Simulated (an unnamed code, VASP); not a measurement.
# Cross-check of BiBrO between VASP and the unnamed code

Aim: how closely do two programs agree when they are given the same cell, functional and k mesh?

Program: the unnamed code. Level of theory: plane waves, with VASP 6.6.1 beside it; band structure at HSE06. Results are calculated unless marked as measured.

The database entry behind the starting cell differs from later determinations by our own check (0.1 to 0.3 % short, probably kX units), so it need not match the best structure at ambient conditions.

## (1) Starting point

It takes space group P4/nmm (No. 129, tetragonal). Conventional cell: a = 3.916 Å, b = 3.916 Å, c = 8.077 Å, α = 90.00°, β = 90.00°, γ = 90.00°. Nearest to Bi lie 4 O at 2.32 Å and 4 Br at 3.18 Å. Nearest to Br lie 4 Bi at 3.18 Å. Nearest to O lie 4 Bi at 2.32 Å. Farther neighbours and most contacts between anions are not listed.

Structure file:

```xyz
6
Lattice="3.9160 0.0000 0.0000 0.0000 3.9160 0.0000 0.0000 0.0000 8.0770" Properties=species:S:1:pos:R:3 pbc="T T T"
Bi    0.0000    1.9580    1.2439
Bi    1.9580    0.0000    6.8331
Br    0.0000    1.9580    5.2743
Br    1.9580    0.0000    2.8027
O     0.0000    0.0000    0.0000
O     1.9580    1.9580    0.0000
```

## (2) VASP: band structure, HSE06

Levels along a path test the potential and the projectors away from the mesh points.

Lines of VASP's logs that name or quote its potential files are left out.

File INCAR:

```
SYSTEM = BiBrO
PREC = Accurate
ENCUT = 520
EDIFF = 1E-06
NELM = 100
ISMEAR = 0
SIGMA = 0.02
LREAL = .FALSE.
ALGO = Normal
LHFCALC = .TRUE.
AEXX = 0.25
GGA = PE
HFSCREEN = 0.2
LASPH = .TRUE.
NBANDS = 34
PRECFOCK = Fast
LORBIT = 11
LWAVE = .FALSE.
LCHARG = .FALSE.
KPAR = 4
```

File POSCAR:

```
BiBrO
1.0
    3.9160000000      0.0000000000      0.0000000000
    0.0000000000      3.9160000000      0.0000000000
    0.0000000000      0.0000000000      8.0770000000
Bi Br O
2 2 2
Direct
    0.0000000000      0.5000000000      0.1540000000
    0.5000000000      0.0000000000      0.8460000000
    0.0000000000      0.5000000000      0.6530000000
    0.5000000000      0.0000000000      0.3470000000
    0.0000000000      0.0000000000      0.0000000000
    0.5000000000      0.5000000000      0.0000000000
```

File KPOINTS:

```
Automatic mesh
0
Gamma
4 4 2
0 0 0
```

File KPOINTS_OPT:

```
Line mode
6
Line-mode
Reciprocal
  0.00000000   0.00000000   0.00000000 GAMMA
  0.00000000   0.50000000   0.00000000 X

  0.00000000   0.50000000   0.00000000 X
  0.50000000   0.50000000   0.00000000 M

  0.50000000   0.50000000   0.00000000 M
  0.00000000   0.00000000   0.00000000 GAMMA

  0.00000000   0.00000000   0.00000000 GAMMA
  0.00000000   0.00000000   0.50000000 Z

  0.00000000   0.00000000   0.50000000 Z
  0.00000000   0.50000000   0.50000000 R

  0.00000000   0.50000000   0.50000000 R
  0.50000000   0.50000000   0.50000000 A

  0.50000000   0.50000000   0.50000000 A
  0.00000000   0.00000000   0.50000000 Z

  0.00000000   0.50000000   0.00000000 X
  0.00000000   0.50000000   0.50000000 R

  0.50000000   0.50000000   0.00000000 M
  0.50000000   0.50000000   0.50000000 A
```

The projector-augmented-wave data sets are Bi_d, Br and O (PBE family, release 64).

Command:

```
> mpirun -np 8 vasp_std
```

Numbers of over 12 decimals in the logs are rounded to 6 here.

The log of the run:

```text
[banner, memory and clock lines left out]
running    8 mpi-ranks, on    1 nodes
 distrk:  each k-point on    2 cores,    4 groups
 distr:  one band on    1 cores,    2 groups

 POSCAR found type information on POSCAR BiBrO
 POSCAR found :  3 types and       6 ions
|                                                                             |
|           W    W    AA    RRRRR   N    N  II  N    N   GGGG   !!!           |
|           W    W   A  A   R    R  NN   N  II  NN   N  G    G  !!!           |
|           W    W  A    A  R    R  N N  N  II  N N  N  G       !!!           |
|           W WW W  AAAAAA  RRRRR   N  N N  II  N  N N  G  GGG   !            |
|           WW  WW  A    A  R   R   N   NN  II  N   NN  G    G                |
|           W    W  A    A  R    R  N    N  II  N    N   GGGG   !!!           |
|                                                                             |
|     For optimal performance we recommend to set                             |
|       NCORE = 2 up to number-of-cores-per-socket                            |
|     NCORE specifies how many cores store one orbital (NPAR=cpu/NCORE).      |
|     This setting can greatly improve the performance of VASP for DFT.       |
|     The default, NCORE=1 might be grossly inefficient on modern             |
|     multi-core architectures or massively parallel machines. Do your        |
|     Unfortunately you need to use the default for GW and RPA                |
|     calculations (for HF NCORE is supported but not extensively tested      |
|     yet).                                                                   |
|                                                                             |

 LDA part: xc-table for (Slater+PW92), standard interpolation
 found WAVECAR, reading the header
 POSCAR, INCAR and KPOINTS ok, starting setup
 FFT: planning ... GRIDC
 FFT: planning ... GRID_SOFT
 FFT: planning ... GRID
 reading WAVECAR
 the WAVECAR file was read successfully
 initial charge from wavefunction
 entering main loop
       N       E                     dE             d eps       ncg     rms          rms(c)
DAV:   1    -0.345585373005E+02   -0.34559E+02   -0.14012E+00  1020   0.106E+01    0.172E+00
DAV:   2    -0.345457418011E+02    0.12795E-01   -0.19983E-01   894   0.321E+00    0.111E+00
DAV:   3    -0.345392098563E+02    0.65319E-02   -0.64456E-02  1098   0.155E+00    0.688E-01
DAV:   4    -0.345375895610E+02    0.16203E-02   -0.75003E-03   906   0.662E-01    0.393E-01
DAV:   5    -0.345374313148E+02    0.15825E-03   -0.45490E-03  1112   0.443E-01    0.228E-01
DAV:   6    -0.345373185043E+02    0.11281E-03   -0.23625E-04   936   0.132E-01    0.143E-01
DAV:   7    -0.345372706794E+02    0.47825E-04   -0.16318E-04   954   0.910E-02    0.828E-02
DAV:   8    -0.345372676384E+02    0.30410E-05   -0.37345E-05   976   0.404E-02    0.458E-02
DAV:   9    -0.345372649130E+02    0.27254E-05   -0.10377E-05   902   0.264E-02    0.247E-02
DAV:  10    -0.345372657728E+02   -0.85971E-06   -0.29542E-06   688   0.117E-02
   1 F= -.34537266E+02 E0= -.34537266E+02  d E =-.318524E-11
 Start KPOINTS_OPT (optional k-point list driver)
k-point batch [1-12\54]
       N       E                     dE             ncg
DAV:   1     0.298536598245E+04   -0.11586E+05      816
DAV:   2    -0.464743563036E+04   -0.76328E+04      840
DAV:   3    -0.596146341218E+04   -0.13140E+04      944
DAV:   4    -0.608590257905E+04   -0.12444E+03      922
DAV:   5    -0.609075579591E+04   -0.48532E+01     1132
DAV:   6    -0.609091641721E+04   -0.16062E+00     1064
DAV:   7    -0.609092012170E+04   -0.37045E-02     1166
DAV:   8    -0.609092021256E+04   -0.90860E-04     1012
DAV:   9    -0.609092021407E+04   -0.15097E-05      678
DAV:  10    -0.609092021418E+04   -0.10500E-06      652
[...]
k-point batch [49-54\54]
       N       E                     dE             ncg
DAV:   1     0.105054851605E+05   -0.10749E+05      408
DAV:   2     0.667798246477E+04   -0.38275E+04      440
DAV:   3     0.610044651764E+04   -0.57754E+03      494
DAV:   4     0.605824305870E+04   -0.42203E+02      472
DAV:   5     0.605684716085E+04   -0.13959E+01      548
DAV:   6     0.605681002973E+04   -0.37131E-01      556
DAV:   7     0.605680924632E+04   -0.78341E-03      556
DAV:   8     0.605680923245E+04   -0.13871E-04      524
DAV:   9     0.605680923222E+04   -0.22538E-06      332
```

From OUTCAR (step 2):

```text
ion  position               nearest neighbor table
   1  0.000  0.500  0.154-   5 2.32   6 2.32   5 2.32   6 2.32   4 3.18   4 3.18   4 3.18   4 3.18
                             2 3.72   2 3.72   2 3.72   2 3.72
   2  0.500  0.000  0.846-   5 2.32   6 2.32   6 2.32   5 2.32   3 3.18   3 3.18   3 3.18   3 3.18
                             1 3.72   1 3.72   1 3.72   1 3.72
   3  0.000  0.500  0.653-   2 3.18   2 3.18   2 3.18   2 3.18
   4  0.500  0.000  0.347-   1 3.18   1 3.18   1 3.18   1 3.18
   5  0.000  0.000  0.000-   1 2.32   2 2.32   1 2.32   2 2.32
   6  0.500  0.500  0.000-   1 2.32   2 2.32   2 2.32   1 2.32

  LATTYP: Found a simple tetragonal cell.
 ALAT       =     3.9160000000
 C/A-ratio  =     2.0625638407

 Subroutine GETGRP returns: Found 16 space group operations
 (whereof  8 operations were pure point group operations)

The static configuration has the point symmetry D_2d.
 The point group associated with its full space group is D_4h.

 Found     12 irreducible k-points:

   k-points           NKPTS =     12   k-points in BZ     NKDIM =     32   number of bands    NBANDS=     34

   dimension x,y,z NGX =    30 NGY =   30 NGZ =   60
   dimension x,y,z NGXF=    60 NGYF=   60 NGZF=  120

   ENCUT  =  520.0 eV  38.22 Ry    6.18 a.u.   7.28  7.28 15.02*2*pi/ulx,y,z

   NELECT =      56.0000    total number of electrons

 k-points in reciprocal lattice and weights: Automatic mesh
   0.00000000  0.00000000  0.00000000       0.031
   0.25000000  0.00000000  0.00000000       0.125
   0.50000000  0.00000000  0.00000000       0.062
   0.25000000  0.25000000  0.00000000       0.125
   0.50000000  0.25000000  0.00000000       0.125
   0.50000000  0.50000000  0.00000000       0.031
   0.00000000  0.00000000  0.50000000       0.031
   0.25000000  0.00000000  0.50000000       0.125
   0.50000000  0.00000000  0.50000000       0.062
   0.25000000  0.25000000  0.50000000       0.125
   0.50000000  0.25000000  0.50000000       0.125
   0.50000000  0.50000000  0.50000000       0.031

  exchange ACFDT corr.  =         0.00000000  see jH, gK, PRB 81, 115126

 average (electrostatic) potential at core
       1-100.0645       2-100.0645       3 -56.1120       4 -56.1120       5 -63.8924
       6 -63.8924

 E-fermi :   3.5394

 k-point     1 :       0.0000    0.0000    0.0000
  band No.  band energies     occupation
    ...
     24       2.3491      2.00000
     25       2.3491      2.00000
     26       2.6608      2.00000
     27       2.6608      2.00000
     28       2.8478      2.00000
     29       6.9016      0.00000
     30       7.8218      0.00000
     31       9.6213      0.00000
     32       9.6213      0.00000
     33      11.4568      0.00000
    ...

 k-point     2 :       0.2500    0.0000    0.0000
  band No.  band energies     occupation
    ...
     24       2.5571      2.00000
     25       2.8203      2.00000
     26       3.0003      2.00000
     27       3.0805      2.00000
     28       3.3896      2.00000
     29       8.5456      0.00000
     30       8.8295      0.00000
     31       8.8514      0.00000
     32       9.3670      0.00000
     33       9.9571      0.00000
    ...

 k-point     3 :       0.5000    0.0000    0.0000
  band No.  band energies     occupation
    ...
     24       2.3064      2.00000
     25       2.8962      2.00000
     26       2.8962      2.00000
     27       3.4251      2.00000
     28       3.4251      2.00000
     29       8.9622      0.00000
     30       8.9623      0.00000
     31       9.5400      0.00000
     32       9.5400      0.00000
     33      10.1705      0.00000
    ...

  energy-cutoff  :      520.00
  volume of cell :      123.86
      direct lattice vectors                 reciprocal lattice vectors
     3.916000000  0.000000000  0.000000000     0.255362615  0.000000000  0.000000000
     0.000000000  3.916000000  0.000000000     0.000000000  0.255362615  0.000000000
     0.000000000  0.000000000  8.077000000     0.000000000  0.000000000  0.123808345

 POSITION                                       TOTAL-FORCE (eV/Angst)
 -----------------------------------------------------------------------------------
      0.00000      1.95800      1.24386        -0.000000      0.000000     -0.061034
      1.95800      0.00000      6.83314         0.000000     -0.000000      0.061034
      0.00000      1.95800      5.27428         0.000000     -0.000000      0.151981
      1.95800      0.00000      2.80272        -0.000000      0.000000     -0.151981
      0.00000      0.00000      0.00000         0.000000     -0.000000      0.000000
      1.95800      1.95800      0.00000         0.000000     -0.000000      0.000000
 -----------------------------------------------------------------------------------
    total drift:                                0.000012      0.000010      0.000000

  FREE ENERGIE OF THE ION-ELECTRON SYSTEM (eV)
  ---------------------------------------------------
  free  energy   TOTEN  =       -34.5372657728 eV

  energy  without entropy=      -34.5372657728  energy(sigma->0) =      -34.53726577

 total charge
# of ion       s       p       d       tot
------------------------------------------
    1        1.700   0.793  10.018  12.511
    2        1.700   0.793  10.018  12.511
    3        1.609   3.288   0.011   4.908
    4        1.609   3.288   0.011   4.908
    5        1.578   3.450   0.000   5.028
    6        1.578   3.450   0.000   5.028
--------------------------------------------------
tot          9.775  15.062  20.057  44.894

[... 3 further parts left out ...]
```

The k-mesh is coarse for exact exchange; levels may shift by about 0.1 eV on a finer one.

(Part 1 of 2 ends here.)

[Lines on the potential files, build, host, timing and source positions are cut from VASP's logs without a mark.]

[Logs are printed without paths, hosts, clocks, repeated set-up lines and the standing remarks that a program may print on its own settings, such as how far it seeks lower states.]

[Hosts, paths, dates, database ids (printed as entryN), source tags and the programs' standing remarks are cut or masked in the printed files.]
